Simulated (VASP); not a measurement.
# BN (Qingsongite): energy above the lowest point, PBE against volume, fitted and tested on a withheld row

System: BN (Qingsongite), 1 N and 1 B in the cell, space group F-43m. From the study “RPA total energies of BN (Qingsongite)”.

Method: exact exchange and RPA correlation on PBE orbitals, beside r2SCAN, beside HSE06; plane waves and PAW (VASP 6.6.1). Exact exchange and correlation are taken on one coarse mesh and aren't self-consistent; the correlation energy is extrapolated in the response cutoff by the program, which at the first volume adds -687 meV an atom to the value at the highest cutoff and varies with the volume; a small fit error says nothing about that part. NBANDS follows the largest plane-wave count of any k point, which rises in steps with the volume.

Results; the value marked ? is withheld:

```
volume (Å³/atom)  energy above the lowest point, PBE (meV/atom)
          5.5509                                          35.11
           5.728                                          10.26
          5.9052                                           0.00
          6.0824                                              ?
          6.2595                                          15.84
```

**Question.** Fit the rows given and predict the energy above the lowest point, PBE at volume = 6.0824 Å³/atom.

**Law.** Energy against volume follows the Birch–Murnaghan form, which is a polynomial in the Eulerian strain: second order (which fixes B′ at 4), a parabola in t = (V/5.9052)^(−2/3) − 1. In symbols, E = c0 + c1 t + c2 t², with energy above the lowest point, PBE in meV/atom.

**Fit.** Least squares on 4 rows gives c0 = 0.024148, c1 = 177.996 and c2 = 15564.2.

```
volume (Å³/atom)         t  computed     fit  computed − fit
          5.5509  0.042111     35.11  35.121          -0.011
           5.728  0.020519     10.26  10.229           0.031
          5.9052         0      0.00   0.024          -0.024
          6.2595   -0.0381     15.84  15.836           0.004
```

The slope vanishes at t = -0.005718, so the minimum lies at V = 5.9052 × (1 + t)^(−3/2) = 5.956 Å³/atom. There B = V d²E/dV² = (4/9)(1 + t)² (d²E/dt²) / V = 368 GPa.

**Prediction.** At volume = 6.0824 Å³/atom, t = -0.019518, so the law predicts 2.479 meV/atom. The computed value is 1.76 meV/atom, 0.719 below the prediction. The row lies between fitted rows, so this is an interpolation.

So the prediction fails: the law follows the fitted rows but not this one.

Wall times in the study that this comes from, which may hold more runs than are used here (VASP, PBE, BN, 2 atoms, k-mesh 6×6×6, cutoff 470 eV), all on 8 MPI ranks of AMD EPYC 9R45 (Zen 5), shared host:

| run | bands | screening cutoff | runs | wall time |
| --- | --- | --- | --- | --- |
| SCF | – | – | 8 | 1 to 1.2 s each |
| empty bands | – | – | 5 | 1.6 to 1.8 s each |
| ALGO = ACFDT | 264 | 200 eV | 1 | 20 s |
| ALGO = ACFDT | 280 | 200 eV | 2 | 21 to 22 s each |
| ALGO = ACFDT | 288 | 200 eV | 1 | 24 s |
| ALGO = ACFDT | 296 | 200 eV | 1 | 26 s |

Each time is that of one step. Some steps read the files of earlier runs, which need not all be listed here.

[Lines on the potential files, build, host, timing and source positions are cut from VASP's logs without a mark.]

[Logs are printed without paths, hosts, clocks, repeated set-up lines and the standing remarks that a program may print on its own settings, such as how far it seeks lower states.]

[Hosts, paths, dates, database ids (printed as entryN), source tags and the programs' standing remarks are cut or masked in the printed files.]

[Pressures printed for these runs are not shown converged in the cutoff: they can be off by several GPa and have the wrong sign.]
